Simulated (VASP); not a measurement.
# InP: the relaxed cell at several levels, part 2 of 3

How close do the usual functionals, with and without dispersion, come to the cell of InP? LASPH is on for some levels and off for others; the table marks which. The start is a cell from a database of measured crystal structures.

VASP 6.6.1, plane waves and PAW; the level of theory is named at each step.

So far. Step 2 (Relaxation with LDA): It ends with forces that vanish by symmetry and a pressure of 0.02 GPa. The volume lies -1.5 % from that of the database's start, which holds the thermal and zero-point expansion of its experiment. The conventional cell has a = 5.832 Å.

The database entry behind the starting cell differs from later determinations by our own check (0.1 to 0.3 % short, probably kX units), so it need not match the best structure at ambient conditions.

### Step 3. Relaxation with PBE

This step: PBE; plane waves and PAW (In_d, P) (VASP 6.6.1).

PBE, the usual starting point, adds the gradient of the density.

INCAR

```
SYSTEM = InP
PREC = Accurate
ENCUT = 520
EDIFF = 1E-06
NELM = 100
ISMEAR = -1
SIGMA = 0.05
LREAL = .FALSE.
ALGO = Normal
GGA = PE
NBANDS = 15
LORBIT = 11
LWAVE = .FALSE.
LCHARG = .FALSE.
KPAR = 2
IBRION = 2
NSW = 60
ISIF = 3
EDIFFG = -0.01
```

POSCAR

```
InP
1.0
    0.0000000000      2.9305000000      2.9305000000
    2.9305000000      0.0000000000      2.9305000000
    2.9305000000      2.9305000000      0.0000000000
In P
1 1
Direct
    0.0000000000      0.0000000000      0.0000000000
    0.2500000000      0.2500000000      0.2500000000
```

KPOINTS

```
Automatic mesh
0
Gamma
7 7 7
0 0 0
```

PAW data sets: In_d and P (PBE family, release 64).

Started as:

```console
> mpirun -np 2 vasp_std
```

The program printed:

```text
[banner, memory and clock lines left out]
running    2 mpi-ranks, on    1 nodes
 distrk:  each k-point on    1 cores,    2 groups
 distr:  one band on    1 cores,    1 groups

 POSCAR found type information on POSCAR InP
 POSCAR found :  2 types and       2 ions
 LDA part: xc-table for (Slater+PW92), standard interpolation
 POSCAR, INCAR and KPOINTS ok, starting setup
 FFT: planning ... GRIDC
 FFT: planning ... GRID_SOFT
 FFT: planning ... GRID
 WAVECAR not read
 entering main loop
       N       E                     dE             d eps       ncg     rms          rms(c)
DAV:   1     0.114645506776E+03    0.11465E+03   -0.86685E+03   600   0.133E+03
DAV:   2    -0.976978995080E+00   -0.11562E+03   -0.11071E+03   649   0.308E+02
DAV:   3    -0.859555450609E+01   -0.76186E+01   -0.75765E+01   817   0.803E+01
DAV:   4    -0.879386354425E+01   -0.19831E+00   -0.19826E+00   739   0.141E+01
DAV:   5    -0.880159377819E+01   -0.77302E-02   -0.77301E-02   928   0.234E+00    0.568E+00
DAV:   6    -0.840528070284E+01    0.39631E+00   -0.64939E-01   936   0.138E+01    0.345E+00
DAV:   7    -0.837599933830E+01    0.29281E-01   -0.17320E-01   852   0.346E+00    0.126E+00
DAV:   8    -0.837633410449E+01   -0.33477E-03   -0.16012E-02   770   0.162E+00    0.349E-01
DAV:   9    -0.837699700700E+01   -0.66290E-03   -0.15217E-03   789   0.466E-01    0.169E-01
DAV:  10    -0.837712348911E+01   -0.12648E-03   -0.23712E-04   942   0.187E-01    0.119E-01
DAV:  11    -0.837719271415E+01   -0.69225E-04   -0.75638E-05   677   0.733E-02    0.224E-02
DAV:  12    -0.837719561550E+01   -0.29013E-05   -0.13566E-05   789   0.569E-02    0.156E-02
DAV:  13    -0.837719589557E+01   -0.28007E-06   -0.10383E-06   489   0.720E-03
   1 F= -.83771959E+01 E0= -.83771924E+01  d E =-.837720E+01
 curvature:   0.00 expect dE= 0.000E+00 dE for cont linesearch  0.000E+00
 trial: gam= 0.00000 g(F)=  0.602E-48 g(S)=  0.766E-01 ort = 0.000E+00 (trialstep = 0.100E+01)
 search vector abs. value=  0.766E-01
 bond charge predicted
       N       E                     dE             d eps       ncg     rms          rms(c)
DAV:   1    -0.922345841675E+01   -0.84626E+00   -0.21606E+01   747   0.993E+01    0.563E+00
DAV:   2    -0.853394459870E+01    0.68951E+00   -0.13039E+00   754   0.240E+01    0.225E+00
DAV:   3    -0.839859936224E+01    0.13535E+00   -0.41915E-01   775   0.132E+01    0.111E+00
DAV:   4    -0.839927102494E+01   -0.67166E-03   -0.24735E-02   621   0.147E+00    0.841E-01
DAV:   5    -0.839671859181E+01    0.25524E-02   -0.20786E-03   684   0.507E-01    0.423E-01
DAV:   6    -0.839621296098E+01    0.50563E-03   -0.88984E-04   797   0.298E-01    0.440E-02
DAV:   7    -0.839620680631E+01    0.61547E-05   -0.12683E-04   836   0.186E-01    0.171E-02
DAV:   8    -0.839620690907E+01   -0.10276E-06   -0.38858E-05   782   0.127E-01    0.107E-02
DAV:   9    -0.839620545611E+01    0.14530E-05   -0.35234E-06   733   0.365E-02    0.376E-03
DAV:  10    -0.839620578799E+01   -0.33189E-06   -0.18378E-07   384   0.467E-03
   2 F= -.83962058E+01 E0= -.83961072E+01  d E =-.190099E-01
 trial-energy change:   -0.019010  1 .order   -0.021140   -0.076562    0.034283
 step:   0.6650(harm=  0.6907)  dis= 0.00000  next Energy=    -8.402028 (dE=-0.248E-01)
 bond charge predicted
       N       E                     dE             d eps       ncg     rms          rms(c)
DAV:   1    -0.849838958430E+01   -0.10218E+00   -0.22211E+00   754   0.283E+01    0.211E+00
DAV:   2    -0.841556025537E+01    0.82829E-01   -0.16398E-01   754   0.975E+00    0.715E-01
DAV:   3    -0.840215061205E+01    0.13410E-01   -0.36496E-02   789   0.407E+00    0.444E-01
DAV:   4    -0.840213486891E+01    0.15743E-04   -0.19488E-03   614   0.410E-01    0.328E-01
DAV:   5    -0.840193490496E+01    0.19996E-03   -0.21516E-04   743   0.143E-01    0.115E-01
DAV:   6    -0.840193978247E+01   -0.48775E-05   -0.74658E-05   921   0.106E-01    0.211E-02
DAV:   7    -0.840193545374E+01    0.43287E-05   -0.92356E-06   673   0.338E-02    0.316E-03
DAV:   8    -0.840193589295E+01   -0.43922E-06   -0.46112E-07   300   0.153E-02
   3 F= -.84019359E+01 E0= -.84019011E+01  d E =-.247400E-01
 curvature:  -0.34 expect dE=-0.395E-06 dE for cont linesearch -0.395E-06
 trial: gam=-0.00387 g(F)=  0.342E-48 g(S)=  0.115E-05 ort = 0.297E-03 (trialstep = 0.933E+00)
 search vector abs. value=  0.117E-09
 reached required accuracy - stopping structural energy minimisation
```

Run time: 8.2 s. Hardware: 2 MPI ranks of Intel Xeon 6975P-C (Granite Rapids), shared host; peak memory 0.35 GiB; 15 s of CPU time.

Parts of OUTCAR (step 3):

```text
The static configuration has the point symmetry T_d .

 Found     20 irreducible k-points:

   NELECT =      18.0000    total number of electrons

 E-fermi :   4.9206

 k-point     1 :       0.0000    0.0000    0.0000
  band No.  band energies     occupation
    ...
      5      -9.3030      2.00000
      6      -6.5236      2.00000
      7       4.6695      1.98691
      8       4.6695      1.98691
      9       4.6695      1.98691
     10       5.1121      0.04253
     11       8.7563      0.00000
     12       8.7563      0.00000
     13       8.7563      0.00000
     14      13.0250      0.00000
    ...

 k-point     2 :       0.1429    0.0000    0.0000
  band No.  band energies     occupation
    ...
      5      -9.3028      2.00000
      6      -6.3095      2.00000
      7       2.8565      2.00000
      8       4.4534      1.99983
      9       4.4534      1.99983
     10       6.2153      0.00000
     11       8.9477      0.00000
     12       9.0820      0.00000
     13       9.0820      0.00000
     14      13.3402      0.00000
    ...

  Total        0.0039914      0.0039914      0.0039914      0.0000000     -0.0000000     -0.0000000
  in kB        0.1209631      0.1209631      0.1209631      0.0000000     -0.0000000     -0.0000000
  external PRESSURE =       0.1209631 kB  Pullay stress =       0.0000000 kB

  energy-cutoff  :      520.00
  volume of cell :       52.87
      direct lattice vectors                 reciprocal lattice vectors
     0.000000000  2.978853911  2.978853911    -0.167849789  0.167849789  0.167849789
     2.978853911  0.000000000  2.978853911     0.167849789 -0.167849789  0.167849789
     2.978853911  2.978853911 -0.000000000     0.167849789  0.167849789 -0.167849789

 POSITION                                       TOTAL-FORCE (eV/Angst)
 -----------------------------------------------------------------------------------
      0.00000      0.00000      0.00000        -0.000000      0.000000     -0.000000
      1.48943      1.48943      1.48943         0.000000     -0.000000      0.000000
 -----------------------------------------------------------------------------------
    total drift:                               -0.000000     -0.000000     -0.000000

  FREE ENERGIE OF THE ION-ELECTRON SYSTEM (eV)
  ---------------------------------------------------
  free  energy   TOTEN  =        -8.4019358930 eV

  energy  without entropy=       -8.4018663894  energy(sigma->0) =       -8.40190114

 total charge
# of ion       s       p       d       tot
------------------------------------------
    1        0.825   0.718   9.894  11.436
    2        1.033   1.470   0.000   2.503
--------------------------------------------------
tot          1.858   2.187   9.894  13.939

[... 8 parts as in an earlier step ...]

[... 5 further parts left out ...]
```

CONTCAR:

```
InP
   1.00000000000000
     0.0000000000000000    2.9788539113326515    2.9788539113326515
     2.9788539113326515    0.0000000000000000    2.9788539113326515
     2.9788539113326515    2.9788539113326515   -0.0000000000000000
  In              P
     1     1
Direct
     0.0000000000000000    0.0000000000000000    0.0000000000000000
     0.2500000000000000    0.2500000000000000    0.2500000000000000
```

Step by step:

| step | energy less that of the first step (eV) | largest force (eV/Å) | pressure (GPa) | volume (Å³) |
| --- | --- | --- | --- | --- |
| 1 | 0.0000 | 0.0000 | 3.27 | 50.33 |
| 2 | -0.0190 | 0.0000 | -1.36 | 54.17 |
| 3 | -0.0247 | 0.0000 | 0.01 | 52.87 |

| conventional cell, symmetrised | before | after | change |
| --- | --- | --- | --- |
| a (Å) | 5.861 | 5.958 | +1.7 % |
| b (Å) | 5.861 | 5.958 | +1.7 % |
| c (Å) | 5.861 | 5.958 | +1.7 % |
| volume (Å³/atom) | 25.17 | 26.43 | +5.0 % |

Final coordinates:

```
In P
1.0
     0.00000    2.97885    2.97885
     2.97885    0.00000    2.97885
     2.97885    2.97885    0.00000
In P
1 1
Cartesian
  0.0000 0.0000 0.0000
  1.4894 1.4894 1.4894
```

Numbers from this step:

```
free energy (TOTEN)             : -8.402 eV
Fermi energy                    : 4.921 eV
pressure                        : 0.01210 GPa
SCF cycles over all ionic steps : 31
gap on the k-mesh               : 0.4426 eV
least direct gap on the k-mesh  : 0.4426 eV
```

It ends at 26.43 Å³/atom, +5.0 % from the start, with 0.01 GPa left. The conventional cell has a = 5.958 Å.

### Step 4. Relaxation with r2SCAN

This step: r2SCAN; plane waves and PAW (In_d, P) (VASP 6.6.1).

r2SCAN adds the kinetic-energy density, costs more than a GGA and is run with LASPH.

Changes to INCAR since step 3:

```diff
@@ -9,3 +9,4 @@
 ALGO = Normal
-GGA = PE
+METAGGA = R2SCAN
+LASPH = .TRUE.
 NBANDS = 15
```

POSCAR is that of step 3.

KPOINTS is that of step 3.

Started as:

```console
> mpirun -np 2 vasp_std
```

The program printed:

```text
[banner, memory and clock lines left out]
running    2 mpi-ranks, on    1 nodes
[...]
[... a notice as in an earlier step ...]

 LDA part: xc-table for (None), standard interpolation
 POSCAR, INCAR and KPOINTS ok, starting setup
[...]
entering main loop
       N       E                     dE             d eps       ncg     rms          rms(c)
DAV:   1     0.905669203277E+02    0.90567E+02   -0.88346E+03   600   0.136E+03
DAV:   2    -0.278494914879E+02   -0.11842E+03   -0.11343E+03   642   0.314E+02
DAV:   3    -0.356754746259E+02   -0.78260E+01   -0.77810E+01   831   0.827E+01
DAV:   4    -0.358876870531E+02   -0.21221E+00   -0.21216E+00   741   0.145E+01
[...]
DAV:  11    -0.322893237938E+02   -0.30300E-04   -0.39896E-05   842   0.489E-02    0.942E-02
DAV:  12    -0.322893222630E+02    0.15308E-05   -0.31257E-05   747   0.822E-02    0.582E-02
DAV:  13    -0.322893214617E+02    0.80129E-06   -0.28363E-06   803   0.163E-02
   1 F= -.32289321E+02 E0= -.32289321E+02  d E =-.322893E+02
[...]
DAV:   9    -0.322923027091E+02    0.62976E-05   -0.19719E-05   709   0.367E-02    0.460E-02
DAV:  10    -0.322923036932E+02   -0.98414E-06   -0.17311E-06   617   0.124E-02
   2 F= -.32292304E+02 E0= -.32292303E+02  d E =-.298223E-02
 trial-energy change:   -0.002982  1 .order   -0.003364   -0.018233    0.011504
 step:   0.5946(harm=  0.6131)  dis= 0.00000  next Energy=   -32.294661 (dE=-0.534E-02)
[...]
N       E                     dE             d eps       ncg     rms          rms(c)
DAV:   1    -0.323272205015E+02   -0.34918E-01   -0.78285E-01   747   0.177E+01    0.138E+00
DAV:   2    -0.322989456568E+02    0.28275E-01   -0.55558E-02   754   0.580E+00    0.427E-01
DAV:   3    -0.322946712480E+02    0.42744E-02   -0.11116E-02   775   0.248E+00    0.373E-01
DAV:   4    -0.322947391317E+02   -0.67884E-04   -0.70979E-04   607   0.251E-01    0.381E-01
[...]
DAV:   8    -0.322945708484E+02   -0.33863E-05   -0.19900E-05   705   0.405E-02    0.441E-02
DAV:   9    -0.322945750633E+02   -0.42149E-05   -0.73741E-06   914   0.499E-02    0.622E-03
DAV:  10    -0.322945753730E+02   -0.30973E-06   -0.74978E-07   349   0.135E-02
   3 F= -.32294575E+02 E0= -.32294575E+02  d E =-.525391E-02
[...]
reached required accuracy - stopping structural energy minimisation
```

Elapsed: 33 s, on 2 MPI ranks; peak memory 0.36 GiB; 64 s of CPU time.

Parts of OUTCAR (step 4):

```text
  Total        0.0066683      0.0066683      0.0066683      0.0000000      0.0000000      0.0000000
  in kB        0.2077429      0.2077429      0.2077429      0.0000000      0.0000000      0.0000000
  external PRESSURE =       0.2077429 kB  Pullay stress =       0.0000000 kB

 POSITION                                       TOTAL-FORCE (eV/Angst)
 -----------------------------------------------------------------------------------
      0.00000      0.00000      0.00000         0.000000      0.000000      0.000000
      1.47580      1.47580      1.47580        -0.000000     -0.000000     -0.000000
 -----------------------------------------------------------------------------------
    total drift:                               -0.000002     -0.000002     -0.000002

  FREE ENERGIE OF THE ION-ELECTRON SYSTEM (eV)
  ---------------------------------------------------
  free  energy   TOTEN  =       -32.2945753730 eV

  energy  without entropy=      -32.2945750173  energy(sigma->0) =      -32.29457520

[... 2 parts as in an earlier step ...]

[... 2 further parts left out ...]
[key lines of the parts left out:]
E-fermi :   5.3292
```

The PAW data sets were made with PBE, which is usual practice but a small mismatch for other functionals.

Step by step:

| step | energy less that of the first step (eV) | largest force (eV/Å) | pressure (GPa) | volume (Å³) |
| --- | --- | --- | --- | --- |
| 1 | 0.0000 | 0.0000 | 1.60 | 50.33 |
| 2 | -0.0030 | 0.0000 | -0.97 | 52.18 |
| 3 | -0.0053 | 0.0000 | 0.02 | 51.43 |

| conventional cell, symmetrised | before | after | change |
| --- | --- | --- | --- |
| a (Å) | 5.861 | 5.903 | +0.7 % |
| b (Å) | 5.861 | 5.903 | +0.7 % |
| c (Å) | 5.861 | 5.903 | +0.7 % |
| volume (Å³/atom) | 25.17 | 25.71 | +2.2 % |

The relaxed structure:

```xyz
2
Lattice="0.0000 2.9516 2.9516 2.9516 0.0000 2.9516 2.9516 2.9516 0.0000" Properties=species:S:1:pos:R:3 pbc="T T T"
In    0.0000    0.0000    0.0000
P     1.4758    1.4758    1.4758
```

It ends at 25.71 Å³/atom, +2.2 % from the start, with 0.02 GPa left. The conventional cell has a = 5.903 Å.

### Step 5. Relaxation with PBE + D3(BJ)

This step: PBE with D3(BJ); plane waves and PAW (In_d, P) (VASP 6.6.1).

A dispersion term adds the long-range attraction that semilocal functionals lack. D3 with Becke-Johnson damping keeps a finite attraction at short range.

Changes to INCAR since step 4:

```diff
@@ -9,4 +9,4 @@
 ALGO = Normal
-METAGGA = R2SCAN
-LASPH = .TRUE.
+GGA = PE
+IVDW = 12
 NBANDS = 15
```

POSCAR is that of step 4.

KPOINTS is that of step 4.

Started as:

```console
> mpirun -np 2 vasp_std
```

The program printed:

```text
[... set-up lines as in an earlier step ...]
 entering main loop
       N       E                     dE             d eps       ncg     rms          rms(c)
[... 13 cycles as in an earlier step ...]
   1 F= -.90045202E+01 E0= -.90045168E+01  d E =-.900452E+01
[...]
N       E                     dE             d eps       ncg     rms          rms(c)
DAV:   1    -0.848702965415E+01   -0.10983E+00   -0.22133E+00   747   0.306E+01    0.199E+00
DAV:   2    -0.840984748701E+01    0.77182E-01   -0.14677E-01   754   0.875E+00    0.726E-01
DAV:   3    -0.839596512021E+01    0.13882E-01   -0.39467E-02   782   0.428E+00    0.427E-01
DAV:   4    -0.839601251610E+01   -0.47396E-04   -0.22796E-03   614   0.450E-01    0.335E-01
DAV:   5    -0.839570240900E+01    0.31011E-03   -0.22511E-04   677   0.150E-01    0.148E-01
DAV:   6    -0.839564648422E+01    0.55925E-04   -0.98819E-05   851   0.112E-01    0.177E-02
DAV:   7    -0.839564846379E+01   -0.19796E-05   -0.12989E-05   799   0.506E-02    0.595E-03
DAV:   8    -0.839564878119E+01   -0.31740E-06   -0.12944E-06   377   0.237E-02
   2 F= -.90064445E+01 E0= -.90064335E+01  d E =-.192430E-02
 trial-energy change:   -0.001924  1 .order   -0.001951   -0.008069    0.004168
 step:   0.6565(harm=  0.6594)  dis= 0.00000  next Energy=    -9.007161 (dE=-0.264E-02)
[...]
N       E                     dE             d eps       ncg     rms          rms(c)
DAV:   1    -0.840164500550E+01   -0.59965E-02   -0.25359E-01   747   0.996E+00    0.711E-01
DAV:   2    -0.839230624739E+01    0.93388E-02   -0.18071E-02   754   0.323E+00    0.245E-01
DAV:   3    -0.839074685502E+01    0.15594E-02   -0.42536E-03   782   0.142E+00    0.152E-01
DAV:   4    -0.839075152885E+01   -0.46738E-05   -0.24106E-04   614   0.146E-01    0.115E-01
DAV:   5    -0.839073442026E+01    0.17109E-04   -0.25303E-05   727   0.482E-02    0.441E-02
DAV:   6    -0.839073859008E+01   -0.41698E-05   -0.93326E-06   914   0.368E-02    0.740E-03
DAV:   7    -0.839073732488E+01    0.12652E-05   -0.91332E-07   412   0.133E-02    0.124E-03
DAV:   8    -0.839073742356E+01   -0.98685E-07   -0.35707E-07   300   0.120E-02
   3 F= -.90071531E+01 E0= -.90071457E+01  d E =-.263286E-02
[...]
reached required accuracy - stopping structural energy minimisation
```

Wall time 7.4 s (2 MPI ranks); peak memory 0.36 GiB; 14 s of CPU time.

From OUTCAR (step 5):

```text
 Edisp (eV)   -0.61080

 Edisp (eV)   -0.61642

  Total       0.00310     0.00310     0.00310     0.00000    -0.00000     0.00000
  in kB       0.09711     0.09711     0.09711     0.00000    -0.00000     0.00000
  external pressure =        0.10 kB  Pullay stress =        0.00 kB

 POSITION                                       TOTAL-FORCE (eV/Angst)
 -----------------------------------------------------------------------------------
     -0.00000      0.00000      0.00000        -0.000000      0.000000      0.000000
      1.47300      1.47300      1.47300         0.000000     -0.000000     -0.000000
 -----------------------------------------------------------------------------------
    total drift:                               -0.000000     -0.000000     -0.000000

  FREE ENERGIE OF THE ION-ELECTRON SYSTEM (eV)
  ---------------------------------------------------
  free  energy   TOTEN  =        -9.0071531115 eV

  energy  without entropy=       -9.0071382091  energy(sigma->0) =       -9.00714566

[... 2 parts as in an earlier step ...]

[... 2 further parts left out ...]
[key lines of the parts left out:]
E-fermi :   5.3614
```

Relaxation path:

| step | energy less that of the first step (eV) | largest force (eV/Å) | pressure (GPa) | volume (Å³) |
| --- | --- | --- | --- | --- |
| 1 | 0.0000 | 0.0000 | 1.06 | 50.33 |
| 2 | -0.0019 | 0.0000 | -0.54 | 51.56 |
| 3 | -0.0026 | 0.0000 | 0.01 | 51.14 |

| conventional cell, symmetrised | before | after | change |
| --- | --- | --- | --- |
| a (Å) | 5.861 | 5.892 | +0.5 % |
| b (Å) | 5.861 | 5.892 | +0.5 % |
| c (Å) | 5.861 | 5.892 | +0.5 % |
| volume (Å³/atom) | 25.17 | 25.57 | +1.6 % |

Final coordinates:

```xyz
2
Lattice="0.0000 2.9460 2.9460 2.9460 0.0000 2.9460 2.9460 2.9460 0.0000" Properties=species:S:1:pos:R:3 pbc="T T T"
In    0.0000    0.0000    0.0000
P     1.4730    1.4730    1.4730
```

It ends at 25.57 Å³/atom, +1.6 % from the start, with 0.01 GPa left. The conventional cell has a = 5.892 Å. Against plain PBE, the dispersion term moves a by -1.1 %.

(Part 2 of 3 ends here.)

[Lines on the potential files, build, host, timing and source positions are cut from VASP's logs without a mark.]

[Logs are printed without paths, hosts, clocks, repeated set-up lines and the standing remarks that a program may print on its own settings, such as how far it seeks lower states.]

[Hosts, paths, dates, database ids (printed as entryN), source tags and the programs' standing remarks are cut or masked in the printed files.]

[A measured line is paired with the nearest computed mode of its activity, which favours agreement.]

[In band tables of VASP the shares of atoms and orbitals are scaled to a sum of 1 inside the atoms' spheres.]
